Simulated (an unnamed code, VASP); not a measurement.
# B26P27 (V_B): VASP beside the unnamed code, part 2 of 2

One calculation is typed for both programs; each brings its own data sets. How far apart do they land? Of the first pair: The structure shown is the start of the unnamed-code relaxation below; VASP solves that cell, so the two are compared at the walk's first step.

VASP 6.6.1 and the unnamed code.

So far: The starting structure; the unnamed code: relaxation, r2SCAN.

### 3. VASP: single point, r2SCAN, start cell, pair 1

Level of this step: r2SCAN; plane waves and PAW (B, P) (VASP).

The same cell, functional and mesh now go to VASP, with its own data sets.

Lines of VASP's logs that name or quote its potential files are left out.

The input, INCAR:

```
SYSTEM = B26P27
PREC = Accurate
ENCUT = 460
EDIFF = 1E-06
NELM = 120
ISMEAR = 0
SIGMA = 0.01
LREAL = Auto
ALGO = Normal
METAGGA = R2SCAN
LASPH = .TRUE.
NELECT = 214
NBANDS = 144
LORBIT = 11
LWAVE = .FALSE.
LCHARG = .FALSE.
ISIF = 2
ISYM = 0
GGA_COMPAT = .FALSE.
LMIXTAU = .TRUE.
KPAR = 4
```

The input, POSCAR:

```
B26P27
1.0
    0.0000000000      6.9066245691      6.9066245691
    6.9066245691      0.0000000000      6.9066245691
    6.9066245691      6.9066245691      0.0000000000
B P
26 27
Direct
    0.0019390804      0.9985711544      0.0045655442
    0.9955754074      0.9977963186      0.3349139622
    0.0000398168      0.9981946319      0.6724274577
    0.9971088627      0.3313501374      0.0061947771
    0.0004354515      0.3381273264      0.3335082828
    0.0049595862      0.3289395532      0.6684266611
    0.0023478184      0.6604158738      0.0022735418
    0.9999727074      0.6725755039      0.3300775186
    0.9958353752      0.6710026662      0.6694314211
    0.3321002144      0.9972189744      0.0061961526
    0.3335513574      0.9950352014      0.3328391426
    0.3324838316      0.0004091724      0.6719574741
    0.3310773558      0.3387402886      0.0009858651
    0.3286522928      0.3309964190      0.3363893573
    0.3300036041      0.3392534192      0.6641632181
    0.3346951144      0.6713252550      0.9946735921
    0.3284022430      0.6647394764      0.3374189485
    0.3276722192      0.6669266519      0.6710565999
    0.6644346242      0.9995221255      0.9966897723
    0.6681075472      0.0031005015      0.3271634324
    0.6715513423      0.9962104499      0.6635125385
    0.6619457818      0.3387964666      0.9996459921
    0.6639497274      0.3392988104      0.3331518134
    0.6621185145      0.6646993700      0.0050781680
    0.6705656944      0.6698572441      0.3288146731
    0.6648130290      0.6616428842      0.6698993052
    0.2459826769      0.2485575961      0.2558351018
    0.2526199278      0.2528931438      0.5772617232
    0.2537452242      0.2447063661      0.9195811842
    0.2496396732      0.5834613507      0.2552267728
    0.2549395848      0.5798037753      0.5799303205
    0.2513136457      0.5870106243      0.9106564194
    0.2535853777      0.9134395444      0.2536337371
    0.2466377726      0.9128089180      0.5872251285
    0.2443971702      0.9160167078      0.9205165905
    0.5806871301      0.2459305531      0.2551321535
    0.5802052739      0.2528578154      0.5793198921
    0.5849473878      0.2462708061      0.9136218332
    0.5890141355      0.5814209908      0.2502813759
    0.5809868424      0.5803574467      0.5894501662
    0.5885922942      0.5846589690      0.9125629947
    0.5820575536      0.9125690758      0.2495598223
    0.5885810730      0.9171835586      0.5824494237
    0.5784889507      0.9149546116      0.9214476531
    0.9105004097      0.2512516038      0.2518482773
    0.9131666905      0.2469891744      0.5888136034
    0.9152850190      0.2486677802      0.9227692828
    0.9207719974      0.5856389702      0.2445933586
    0.9215797002      0.5838246975      0.5832220877
    0.9227636360      0.5804104393      0.9141700026
    0.9146638762      0.9213425366      0.2520517776
    0.9165819622      0.9180800891      0.5876450152
    0.9182059104      0.9123843980      0.9217758163
```

The input, KPOINTS:

```
Points of the shifted mesh
8
Reciprocal
 0.2500000000  0.2500000000  0.2500000000 1
 0.2500000000  0.2500000000  0.7500000000 1
 0.2500000000  0.7500000000  0.2500000000 1
 0.2500000000  0.7500000000  0.7500000000 1
 0.7500000000  0.2500000000  0.2500000000 1
 0.7500000000  0.2500000000  0.7500000000 1
 0.7500000000  0.7500000000  0.2500000000 1
 0.7500000000  0.7500000000  0.7500000000 1
```

Potentials, in the order of the species: B and P (PBE family, release 64).

On the command line:

```
$ mpirun -np 8 vasp_std
```

Numbers of over 12 decimals in the logs are rounded to 6 here.

The program printed:

```text
[banner, memory and clock lines left out]
running    8 mpi-ranks, on    1 nodes
[...]
|                                                                             |
|           W    W    AA    RRRRR   N    N  II  N    N   GGGG   !!!           |
|           W    W   A  A   R    R  NN   N  II  NN   N  G    G  !!!           |
|           W    W  A    A  R    R  N N  N  II  N N  N  G       !!!           |
|           W WW W  AAAAAA  RRRRR   N  N N  II  N  N N  G  GGG   !            |
|           WW  WW  A    A  R   R   N   NN  II  N   NN  G    G                |
|           W    W  A    A  R    R  N    N  II  N    N   GGGG   !!!           |
|                                                                             |
|     For optimal performance we recommend to set                             |
|       NCORE = 2 up to number-of-cores-per-socket                            |
|     NCORE specifies how many cores store one orbital (NPAR=cpu/NCORE).      |
|     This setting can greatly improve the performance of VASP for DFT.       |
[...]
DAV:   5    -0.495317792686E+03   -0.38039E-01   -0.37943E-01  2856   0.127E+00BRMIX: very serious problems
 the old and the new charge density differ
 old charge density:   213.00000 new  214.00000
BRMIX: very serious problems
 the old and the new charge density differ
 old charge density:   213.00000 new  214.00000
BRMIX: very serious problems
 the old and the new charge density differ
 old charge density:   213.00000 new  214.00000
BRMIX: very serious problems
 the old and the new charge density differ
 old charge density:   213.00000 new  214.00000
    0.383E+01
DAV:   6    -0.467499534274E+03    0.27818E+02   -0.27283E+01  2608   0.109E+01    0.234E+01
DAV:   7    -0.441263597463E+03    0.26236E+02   -0.10240E+01  2864   0.647E+00    0.681E+00
DAV:   8    -0.446133861910E+03   -0.48703E+01   -0.51819E+00  2576   0.572E+00    0.245E+00
DAV:   9    -0.446425530605E+03   -0.29167E+00   -0.19708E+00  2816   0.214E+00    0.257E+00
[...]
DAV:  17    -0.446444504293E+03    0.70223E-05   -0.12227E-04  2808   0.211E-02    0.148E-02
DAV:  18    -0.446444515318E+03   -0.11025E-04   -0.26652E-05  2640   0.125E-02    0.106E-02
DAV:  19    -0.446444515176E+03    0.14220E-06   -0.38328E-06  1744   0.482E-03
   1 F= -.44644452E+03 E0= -.44644331E+03  d E =-.241824E-02
```

Hardware: 8 MPI ranks of AMD EPYC 7R43 (Zen 3), shared host.

Parts of OUTCAR (step 3):

```text
  Total      -18.5795160    -14.5046274    -18.2119530      0.1583146     -0.7306930      2.4718821
  in kB      -45.1770048    -35.2687133    -44.2832575      0.3849497     -1.7767160      6.0105026
  external PRESSURE =     -41.5763252 kB  Pullay stress =       0.0000000 kB

 POSITION                                       TOTAL-FORCE (eV/Angst)
 -----------------------------------------------------------------------------------
      6.92829      0.04493      6.91015         0.247931     -0.679272     -0.420620
      9.20453      9.18919     13.76747         0.793276      0.833668      0.993972
     11.53836      4.64448      6.89443        -0.040966     -0.342210      0.212010
      2.33130      6.92944      9.17517        -0.651735      0.060698      0.407943
      4.63873      2.30642      2.33833        -0.109470     -0.096158     -1.225311
      6.88843      4.65083      2.30612         0.047181     -0.482057     -0.169825
      4.57695      0.03192      4.57746         0.048789     -0.437891      0.811548
      6.92495      9.18616     11.55166         0.041408      0.418591     -0.324049
      9.25788     11.50137     11.51222        -0.981148      0.360410      0.453485
      6.93021      2.33649      9.18111        -0.329011     -0.310753     -0.027376
      9.17113      4.60251      9.17605         0.963450      0.469990      0.208652
      4.64378      6.93730      2.29917        -0.634791     -0.446375      0.303828
      2.34636      2.29344      4.62618        -0.925777      0.293118     -0.190143
      4.60938      4.59319      4.55595        -0.139184      0.117418      0.742079
[...]
-----------------------------------------------------------------------------------
    total drift:                               -0.000838      0.013632     -0.002888

  FREE ENERGIE OF THE ION-ELECTRON SYSTEM (eV)
  ---------------------------------------------------
  free  energy   TOTEN  =      -446.4445151763 eV

  energy  without entropy=     -446.4420969397  energy(sigma->0) =     -446.44330606

[... 2 further parts left out ...]
```

The cell is charged against a uniform background. The PAW data sets were made with PBE, which is usual practice but a small mismatch for other functionals.

### 4. Comparison

Known differences besides the potentials themselves: VASP keeps PBE cores, the unnamed code makes them for the functional; fixed occupations in the unnamed code, narrow Gaussian smearing in VASP; the cutoff is 500 eV in the unnamed code and 460 eV in VASP (PREC = Accurate, projectors in real space). Total energies have different zeros and are not compared.

Forces on 10 of the 53 atoms, those with the largest forces and the largest differences (eV/Å; atoms numbered as in POSCAR):

```csv
atom,"unnamed code x, y, z","VASP x, y, z"
B2,"0.792, 0.829, 0.998","0.793, 0.834, 0.994"
B15,"-1.089, 0.761, -0.546","-1.100, 0.755, -0.576"
P28,"0.922, 0.929, -1.180","0.953, 0.899, -1.159"
P30,"-1.055, -1.086, 0.036","-1.056, -1.085, 0.039"
P31,"1.707, -0.239, -0.347","1.693, -0.249, -0.341"
P33,"-0.031, -1.159, -0.962","-0.035, -1.161, -0.959"
P36,"0.281, -0.982, 1.187","0.288, -0.991, 1.169"
P37,"0.117, 0.142, -0.022","0.017, 0.377, -0.234"
P40,"-0.427, -0.938, 0.155","-0.372, -0.649, 0.413"
P46,"0.371, 0.624, 0.475","0.390, 0.403, 0.686"
```

The forces differ by 61 meV/Å r.m.s., which is 9.6 % of the r.m.s. force of 0.631 eV/Å (both taken over all components). The cell carries a charge of -1 e against a uniform background, so its pressure also hangs on how the neutralising background is counted, and in a defect's cell a gap may be the spacing between its levels.

### 5. The unnamed code: relaxation, r2SCAN

This run makes the geometry at which the two programs are then compared.

The structure compared here is the end of the unnamed-code relaxation.

This is the run of step 2 again, met here at its other cell.

### 6. VASP: single point, r2SCAN, relaxed atoms in a fixed cell, pair 2

The same cell, functional and mesh now go to VASP, with its own data sets.

INCAR is that of step 3.

The input, POSCAR:

```
B26P27
1.0
    0.0000000000      6.9066245700      6.9066245700
    6.9066245700      0.0000000000      6.9066245700
    6.9066245700      6.9066245700      0.0000000000
B P
26 27
Direct
    0.0002221482      0.9991429928      0.0016651370
    0.9991260450      0.0001432638      0.3348921066
    0.0005751403      0.9989977466      0.6685675840
    0.0010915837      0.3324101039      0.0019936170
    0.9957085782      0.3319616804      0.3397225863
    0.0005827916      0.3307352741      0.6684162680
    0.0002357728      0.6647836018      0.0024275424
    0.9988520883      0.6656156098      0.3351950442
    0.9984718315      0.6668669536      0.6670867448
    0.3338127687      0.0005333515      0.0002087017
    0.3329514007      0.9997334447      0.3343695804
    0.3334320821      0.9997004178      0.6672044566
    0.3382192263      0.3328617326      0.9970901660
    0.3329100132      0.3327249904      0.3346124982
    0.3344488188      0.3330196511      0.6646275316
    0.3333827155      0.6659857663      0.0006632265
    0.3323562393      0.6669622507      0.3338098139
    0.3325693402      0.6674946592      0.6660562943
    0.6676046292      0.0009562981      0.0001554754
    0.6658113901      0.9996360639      0.3348554706
    0.6646738256      0.0043004010      0.6652312077
    0.6668577500      0.3316115051      0.0029588227
    0.6636767437      0.3328946083      0.3346592987
    0.6656526032      0.6677004156      0.9999519195
    0.6641624137      0.6664607901      0.3352742557
    0.6641752773      0.6651973613      0.6663285617
    0.2499053206      0.2492051557      0.2516163601
    0.2494509630      0.2499654198      0.5850650793
    0.2520118266      0.2504214185      0.9155985890
    0.2491892038      0.5828198943      0.2509471869
    0.2485976706      0.5832552834      0.5840378380
    0.2507313855      0.5824003518      0.9167852184
    0.2493945014      0.9169568388      0.2505582388
    0.2494380454      0.9157885533      0.5849123944
    0.2503474249      0.9161811252      0.9176381857
    0.5834360724      0.2499197965      0.2511514746
    0.5816010655      0.2554284212      0.5803806845
    0.5892763207      0.2479591052      0.9197189989
    0.5825467783      0.5832759117      0.2500936365
    0.5782938874      0.5850261222      0.5827690813
    0.5834283669      0.5824143803      0.9169199267
    0.5831793859      0.9160585932      0.2510274129
    0.5835536964      0.9157793363      0.5851091484
    0.5838432313      0.9185474585      0.9156433891
    0.9146985048      0.2501095514      0.2526602904
    0.9181587696      0.2446792791      0.5909464216
    0.9173769764      0.2492846786      0.9188360994
    0.9147085489      0.5817364142      0.2532012164
    0.9148352594      0.5816139577      0.5851812024
    0.9162705367      0.5829461115      0.9177300024
    0.9161667931      0.9158565990      0.2518018095
    0.9149179363      0.9174993309      0.5850033163
    0.9173575613      0.9146772215      0.9186794652
```

KPOINTS is that of step 3.

On the command line:

```
$ mpirun -np 8 vasp_std
```

The program printed:

```text
[banner, memory and clock lines left out]
running    8 mpi-ranks, on    1 nodes
[...]
[... a notice as in an earlier step ...]

 [... a notice as in an earlier step ...]

 LDA part: xc-table for (None), standard interpolation
 POSCAR, INCAR and KPOINTS ok, starting setup
[...]
entering main loop
       N       E                     dE             d eps       ncg     rms          rms(c)
DAV:   1     0.523667477631E+03    0.52367E+03   -0.89825E+04  2304   0.124E+03
DAV:   2    -0.430923803089E+03   -0.95459E+03   -0.90475E+03  2784   0.218E+02
DAV:   3    -0.495041034320E+03   -0.64117E+02   -0.63118E+02  2840   0.534E+01
DAV:   4    -0.496565495845E+03   -0.15245E+01   -0.15134E+01  2872   0.873E+00
DAV:   5    -0.496606963663E+03   -0.41468E-01   -0.41352E-01  2864   0.131E+00BRMIX: very serious problems
 the old and the new charge density differ
 old charge density:   213.00000 new  214.00000
BRMIX: very serious problems
 the old and the new charge density differ
 old charge density:   213.00000 new  214.00000
BRMIX: very serious problems
 the old and the new charge density differ
 old charge density:   213.00000 new  214.00000
BRMIX: very serious problems
 the old and the new charge density differ
 old charge density:   213.00000 new  214.00000
    0.382E+01
DAV:   6    -0.468688422649E+03    0.27919E+02   -0.25926E+01  2624   0.108E+01    0.233E+01
DAV:   7    -0.441268971048E+03    0.27419E+02   -0.65665E+00  2832   0.610E+00    0.547E+00
DAV:   8    -0.446977472810E+03   -0.57085E+01   -0.89116E+00  2544   0.731E+00    0.232E+00
DAV:   9    -0.447781266524E+03   -0.80379E+00   -0.84199E-01  2664   0.264E+00    0.138E+00
[...]
DAV:  17    -0.447799069185E+03   -0.14209E-04   -0.73056E-06  2704   0.847E-03    0.642E-03
DAV:  18    -0.447799062989E+03    0.61962E-05   -0.38145E-06  2208   0.624E-03    0.314E-03
DAV:  19    -0.447799062199E+03    0.79036E-06   -0.15348E-06  1576   0.418E-03
   1 F= -.44779906E+03 E0= -.44779906E+03  d E =-.117051E-04
```

OUTCAR, selected parts (step 6):

```text
  Total      -18.5155966    -14.3846921    -22.4916040      0.4460037      1.0419896      1.9229965
  in kB      -45.0215817    -34.9770847    -54.6894387      1.0844799      2.5336489      4.6758604
  external PRESSURE =     -44.8960350 kB  Pullay stress =       0.0000000 kB

 POSITION                                       TOTAL-FORCE (eV/Angst)
 -----------------------------------------------------------------------------------
      6.91221      0.01303      6.90224        -0.002275      0.006981      0.000437
      2.31396      9.21356      6.90158        -0.006152      0.009724      0.002396
     11.51725      4.62152      6.90367        -0.007361     -0.018119     -0.031497
      2.30960      0.02131      2.30337        -0.008645      0.003884      0.007192
      4.63907      9.22332      9.16972        -0.013623      0.051044     -0.027798
      6.90076      4.62053      2.28829         0.027512     -0.015204     -0.025494
      4.60818      0.01839      4.59304        -0.001055      0.007231     -0.007493
      6.91222      9.21376     11.49585        -0.003514      0.007900      0.007396
      9.21312     11.50339     11.50187         0.005355     -0.003574      0.006009
      0.00513      2.30696      2.30920         0.000412      0.009399      0.005651
      9.21415      4.60894      9.20435        -0.020793      0.004384     -0.028344
     11.51269      6.91102      9.20745        -0.000298      0.005631     -0.008321
      9.18548      9.22248      4.63490         0.002530      0.051146     -0.057487
      4.60905      4.61033      4.59729        -0.017366      0.010691     -0.006054
[...]
-----------------------------------------------------------------------------------
    total drift:                                0.009896     -0.002714      0.000928

  FREE ENERGIE OF THE ION-ELECTRON SYSTEM (eV)
  ---------------------------------------------------
  free  energy   TOTEN  =      -447.7990621986 eV

  energy  without entropy=     -447.7990504935  energy(sigma->0) =     -447.79905635

[... 1 part as in an earlier step ...]

[... 1 further part left out ...]
```

The run ends at a pressure of -4.49 GPa, with forces up to 0.32 eV/Å.

### 7. Differences

Forces on 7 of the 53 atoms, those with the largest forces and the largest differences (eV/Å; atoms numbered as in POSCAR):

```csv
atom,"unnamed code x, y, z","VASP x, y, z"
B19,"0.003, 0.001, -0.001","-0.072, 0.041, -0.093"
B25,"0.003, -0.002, 0.001","-0.113, 0.103, -0.096"
P37,"0.001, 0.000, -0.002","-0.167, 0.135, 0.040"
P38,"-0.004, 0.002, -0.002","0.247, -0.128, 0.149"
P40,"-0.002, 0.001, 0.004","0.196, 0.182, 0.018"
P42,"-0.002, 0.000, 0.001","0.118, -0.061, 0.081"
P46,"0.002, 0.001, 0.002","-0.123, -0.138, 0.044"
```

The forces differ by 52 meV/Å r.m.s., where the r.m.s. force is 0.001 eV/Å in the unnamed code and 0.051 eV/Å in VASP: the atoms lie near their places of rest in the unnamed code, so a percentage would say little (all taken over all components). The cell carries a charge of -1 e against a uniform background, so its pressure also hangs on how the neutralising background is counted, and in a defect's cell a gap may be the spacing between its levels.

### 8. Results

| Item | Value |
| --- | --- |
| r.m.s. force difference (single point, r2SCAN, start cell, pair 1) | 9.6 % of the r.m.s. force |
| r.m.s. force difference (single point, r2SCAN, relaxed atoms in a fixed cell, pair 2) | 52 meV/Å |

What this shows: The r.m.s. force difference is 52 meV/Å (single point, r2SCAN, relaxed atoms in a fixed cell, pair 2), beyond the 12 meV/Å picked in this series as the mark of a large difference. What causes the difference of the single point, r2SCAN, start cell, pair 1 pair stays open here. What causes the difference of the single point, r2SCAN, relaxed atoms in a fixed cell, pair 2 pair stays open here. How closely two codes agree says nothing of how well the functional describes the real material.

[Lines on the potential files, build, host, timing and source positions are cut from VASP's logs without a mark.]

[Logs are printed without paths, hosts, clocks, repeated set-up lines and the standing remarks that a program may print on its own settings, such as how far it seeks lower states.]

[Hosts, paths, dates, database ids (printed as entryN), source tags and the programs' standing remarks are cut or masked in the printed files.]

[VASP runs that did not converge can be left out without a line of their own.]
